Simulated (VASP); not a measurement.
## Core-hole spectrum of BaTiO3

Wanted: the near-edge structure of BaTiO3. The cell has space group R3m. The start is a cell from a database of measured crystal structures.

Method: LDA, no spin polarisation; plane waves and PAW (Ti_sv, Ba_sv_GW, Ti_sv, O), in the first sound run; inputs show where later runs differ, in VASP 6.6.1.

## (1) Set-up

Symmetry: R3m, No. 160, trigonal system. Conventional cell: a = 5.655 Å, b = 5.655 Å, c = 6.955 Å, α = 90.00°, β = 90.00°, γ = 120.00°. Ti has 6 O at 1.87 to 2.14 Å nearest. Nearest to Ba lie 12 O at 2.79 to 2.89 Å. Nearest to O lie 2 Ti at 1.87 to 2.14 Å and 4 Ba at 2.79 to 2.89 Å. Farther neighbours and most contacts between anions are not listed.

As a file:

```xyz
10
Lattice="-2.8274 4.8971 0.0000 2.8274 4.8971 0.0000 0.0000 -3.2648 -4.6368" Properties=species:S:1:pos:R:3 pbc="T T T"
Ti    0.0000    0.0000   -3.5854
Ba    0.0000    3.2648   -2.3184
Ba    0.0000    0.0000    0.0000
Ti    0.0000    6.5295   -1.2670
O     1.3885   -0.8017   -4.5563
O     1.3885    5.7279   -2.2379
O    -1.3885   -0.8017   -4.5563
O    -1.3885    5.7279   -2.2379
O     0.0000    1.6033   -4.5563
O     0.0000    8.1328   -2.2379
```

## (2) Supercell without a hole

The cell without a hole gives, with ICORELEVEL = 1, the Kohn-Sham core levels of the initial state. It is a supercell, which puts a hole 5.7 Å from its nearest image.

The input, INCAR:

```
SYSTEM = BaTiO3
PREC = Accurate
ENCUT = 400
EDIFF = 1E-05
NELM = 100
ISMEAR = 0
SIGMA = 0.05
LREAL = .FALSE.
ALGO = Normal
GGA = CA
NBANDS = 50
LASPH = .TRUE.
LWAVE = .FALSE.
LCHARG = .FALSE.
KPAR = 2
NCORE = 4
ICORELEVEL = 1
```

The input, POSCAR:

```
BaTiO3
1.0
   -2.8273666084      4.8971426173      0.0000000000
    2.8273666084      4.8971426173      0.0000000000
    0.0000000000     -3.2647617448     -4.6367869864
Ti Ba Ti O
1 2 1 6
Direct
    0.2577500000      0.2577500000      0.7732500000
    0.5000000000      0.5000000000      0.5000000000
    0.0000000000      0.0000000000      0.0000000000
    0.7577500000      0.7577500000      0.2732500000
    0.0001500000      0.4912500000      0.9826500000
    0.5001500000      0.9912500000      0.4826500000
    0.4912500000      0.0001500000      0.9826500000
    0.9912500000      0.5001500000      0.4826500000
    0.4912500000      0.4912500000      0.9826500000
    0.9912500000      0.9912500000      0.4826500000
```

The input, KPOINTS:

```
Automatic mesh
0
Gamma
3 3 3
0 0 0
```

The projector-augmented-wave data sets are Ti_sv, Ba_sv_GW, Ti_sv and O (PBE family, release 64).

Command:

```console
mpirun -np 8 vasp_std
```

Log:

```text
[banner, memory and clock lines left out]
running    8 mpi-ranks, on    1 nodes
 distrk:  each k-point on    4 cores,    2 groups
 distr:  one band on    4 cores,    1 groups

 POSCAR found type information on POSCAR TiBaTiO
 POSCAR found :  4 types and      10 ions
|                                                                             |
|               ----> ADVICE to this user running VASP <----                  |
|                                                                             |
|     You enforced a specific xc type in the INCAR file but a different       |
|     [... a line on the potential file left out ...]
|     I HOPE YOU KNOW WHAT YOU ARE DOING!                                     |
|                                                                             |

 LDA part: xc-table for (Slater(with rela. corr.)+CA(PZ))
 , standard interpolation
 POSCAR, INCAR and KPOINTS ok, starting setup
 FFT: planning ... GRIDC
 FFT: planning ... GRID_SOFT
 FFT: planning ... GRID
 WAVECAR not read
 entering main loop
       N       E                     dE             d eps       ncg     rms          rms(c)
DAV:   1     0.120102926591E+04    0.12010E+04   -0.30545E+04   600   0.149E+03
DAV:   2     0.172277896126E+03   -0.10288E+04   -0.99834E+03   648   0.601E+02
DAV:   3    -0.879333847700E+02   -0.26021E+03   -0.24834E+03  1040   0.275E+02
DAV:   4    -0.110611464681E+03   -0.22678E+02   -0.22550E+02  1088   0.106E+02
DAV:   5    -0.112129067753E+03   -0.15176E+01   -0.15162E+01  1136   0.228E+01    0.333E+01
DAV:   6    -0.919004139089E+02    0.20229E+02   -0.10908E+02   928   0.758E+01    0.125E+01
DAV:   7    -0.920844381251E+02   -0.18402E+00   -0.25360E+01  1000   0.337E+01    0.110E+01
DAV:   8    -0.918399060363E+02    0.24453E+00   -0.21508E+00   992   0.104E+01    0.675E+00
DAV:   9    -0.916922406960E+02    0.14767E+00   -0.58952E-01   982   0.603E+00    0.194E+00
DAV:  10    -0.916954928929E+02   -0.32522E-02   -0.22197E-01   960   0.302E+00    0.685E-01
DAV:  11    -0.916925574576E+02    0.29354E-02   -0.85451E-02   976   0.152E+00    0.675E-01
DAV:  12    -0.916889091936E+02    0.36483E-02   -0.13564E-02   926   0.104E+00    0.212E-01
DAV:  13    -0.916891111914E+02   -0.20200E-03   -0.68268E-03   992   0.404E-01    0.186E-01
DAV:  14    -0.916886097512E+02    0.50144E-03   -0.11286E-03   800   0.312E-01    0.791E-02
DAV:  15    -0.916885395735E+02    0.70178E-04   -0.32370E-04  1064   0.123E-01    0.348E-02
DAV:  16    -0.916885356424E+02    0.39311E-05   -0.52152E-05   730   0.506E-02
   1 F= -.91688536E+02 E0= -.91688536E+02  d E =-.120348E-12
```

The job ended after 6 s (8 MPI ranks of AMD EPYC 9R45, shared host; peak memory 1 GiB).

The logs omit lines about the potential files and the build; timing stands in the text.

From OUTCAR (step 2):

```text
ion  position               nearest neighbor table
   1  0.258  0.258  0.773-   5 1.87   7 1.87   9 1.87   8 2.14   6 2.14  10 2.14
   2  0.500  0.500  0.500-
   3  0.000  0.000  0.000-
   4  0.758  0.758  0.273-   6 1.87   8 1.87  10 1.87   5 2.14   7 2.14   9 2.14
   5  0.000  0.491  0.983-   1 1.87   4 2.14
   6  0.500  0.991  0.483-   4 1.87   1 2.14
   7  0.491  0.000  0.983-   1 1.87   4 2.14
   8  0.991  0.500  0.483-   4 1.87   1 2.14
   9  0.491  0.491  0.983-   1 1.87   4 2.14
  10  0.991  0.991  0.483-   4 1.87   1 2.14

  LATTYP: Found a trigonal (rhomboedric) cell.
 ALAT       =     5.6708432185
 COS(alpha) =     0.5028368125

 Subroutine GETGRP returns: Found  6 space group operations
 (whereof  6 operations were pure point group operations)

The static configuration has the point symmetry C_3v.

 Found      6 irreducible k-points:

   k-points           NKPTS =      6   k-points in BZ     NKDIM =      6   number of bands    NBANDS=     50

   dimension x,y,z NGX =    40 NGY =   40 NGZ =   40
   dimension x,y,z NGXF=    80 NGYF=   80 NGZF=   80

   ENCUT  =  400.0 eV  29.40 Ry    5.42 a.u.   9.22  9.22  9.25*2*pi/ulx,y,z

   NELECT =      80.0000    total number of electrons

 k-points in reciprocal lattice and weights: Automatic mesh
   0.00000000  0.00000000  0.00000000       0.037
   0.33333333 -0.00000000  0.00000000       0.222
   0.33333333  0.33333333 -0.00000000       0.222
  -0.33333333  0.33333333  0.00000000       0.222
   0.00000000  0.00000000  0.33333333       0.074
   0.33333333 -0.00000000  0.33333333       0.222

 the core state eigenenergies are
   1-  1s  -4857.4068  2s   -526.2888  2p   -433.5522
   2-  1s -37234.8256  2s  -5872.3145  2p  -5263.5213  3s  -1227.8330  3p  -1032.7667
       3d   -749.7220  4s   -228.9778  4p   -166.0872  4d    -74.8331
   3-  1s -37234.8254  2s  -5872.3144  2p  -5263.5212  3s  -1227.8329  3p  -1032.7666
       3d   -749.7219  4s   -228.9777  4p   -166.0871  4d    -74.8330
   4-  1s  -4857.4077  2s   -526.2894  2p   -433.5528
   5-  1s   -499.2734
   6-  1s   -499.2732
   7-  1s   -499.2734
   8-  1s   -499.2732
   9-  1s   -499.2734
  10-  1s   -499.2732

 E-fermi :   5.2218

 k-point     1 :       0.0000    0.0000    0.0000
  band No.  band energies     occupation
    ...
     36       4.6195      2.00000
     37       4.6195      2.00000
     38       4.9638      2.00000
     39       4.9638      2.00000
     40       4.9824      2.00000
     41       7.3049      0.00000
     42       7.3049      0.00000
     43       7.4615      0.00000
     44       9.3098      0.00000
     45       9.4599      0.00000
    ...

 k-point     2 :       0.3333   -0.0000    0.0000
  band No.  band energies     occupation
    ...
     36       4.3820      2.00000
     37       4.4446      2.00000
     38       4.4520      2.00000
     39       4.4848      2.00000
     40       4.6451      2.00000
     41       7.7481      0.00000
     42       7.9707      0.00000
     43       7.9991      0.00000
     44       8.8085      0.00000
     45       8.9899      0.00000
    ...

 k-point     3 :       0.3333    0.3333   -0.0000
  band No.  band energies     occupation
    ...
     36       4.1744      2.00000
     37       4.2738      2.00000
     38       4.2791      2.00000
     39       4.3004      2.00000
     40       4.9287      2.00000
     41       7.4277      0.00000
     42       8.3760      0.00000
     43       8.4724      0.00000
     44       8.9015      0.00000
     45       8.9744      0.00000
    ...

  Total       -8.5250636     -8.5250636     -8.6255647      0.0000000      0.0000000      0.0000000
  in kB     -106.3741726   -106.3741726   -107.6282061      0.0000000      0.0000000      0.0000000
  external PRESSURE =    -106.7921838 kB  Pullay stress =       0.0000000 kB

  energy-cutoff  :      400.00
  volume of cell :      128.40
      direct lattice vectors                 reciprocal lattice vectors
    -2.827366608  4.897142617  0.000000000    -0.176843002  0.102100355 -0.071888861
     2.827366608  4.897142617  0.000000000     0.176843002  0.102100355 -0.071888861
     0.000000000 -3.264761745 -4.636786986     0.000000000  0.000000000 -0.215666582

 POSITION                                       TOTAL-FORCE (eV/Angst)
 -----------------------------------------------------------------------------------
      0.00000      0.00000     -3.58540        -0.000000     -0.000000      0.060111
      0.00000      3.26476     -2.31839        -0.000000      0.000000     -0.169683
      0.00000      0.00000      0.00000        -0.000000      0.000000     -0.169728
      0.00000      6.52952     -1.26700        -0.000000     -0.000000      0.059849
      1.38852     -0.80166     -4.55634         0.035530     -0.020513      0.036514
      1.38852      5.72786     -2.23795         0.035366     -0.020418      0.036636
     -1.38852     -0.80166     -4.55634        -0.035530     -0.020513      0.036514
     -1.38852      5.72786     -2.23795        -0.035366     -0.020418      0.036636
      0.00000      1.60332     -4.55634        -0.000000      0.041027      0.036514
      0.00000      8.13285     -2.23795        -0.000000      0.040837      0.036636
 -----------------------------------------------------------------------------------
    total drift:                               -0.000000     -0.000012      0.004624

  FREE ENERGIE OF THE ION-ELECTRON SYSTEM (eV)
  ---------------------------------------------------
  free  energy   TOTEN  =       -91.6885356424 eV

  energy  without entropy=      -91.6885356424  energy(sigma->0) =      -91.68853564

[... 3 further parts left out ...]
```

These are scalar-relativistic Kohn-Sham levels of the ground state, with no core hole, so they are not binding energies. The PAW data sets were made with PBE, though LDA sets exist; this is a small mismatch.

This step gave:

```
free energy (TOTEN) : -91.6885 eV
Fermi energy        : 5.222 eV
pressure            : -10.68 GPa
```

The two shallowest core shells, for the first atom of each element alone. Core levels, by row:

```csv
atom,shell,level below the valence-band top (eV)
Ti1,2s,531.3
Ti1,2p,438.5
Ba2,4p,171.1
Ba2,4d,79.82
O5,1s,504.3
```

(Part 1 of 3 ends here.)

[Lines on the potential files, build, host, timing and source positions are cut from VASP's logs without a mark.]

[Logs are printed without paths, hosts, clocks, repeated set-up lines and the standing remarks that a program may print on its own settings, such as how far it seeks lower states.]

[Hosts, paths, dates, database ids (printed as entryN), source tags and the programs' standing remarks are cut or masked in the printed files.]
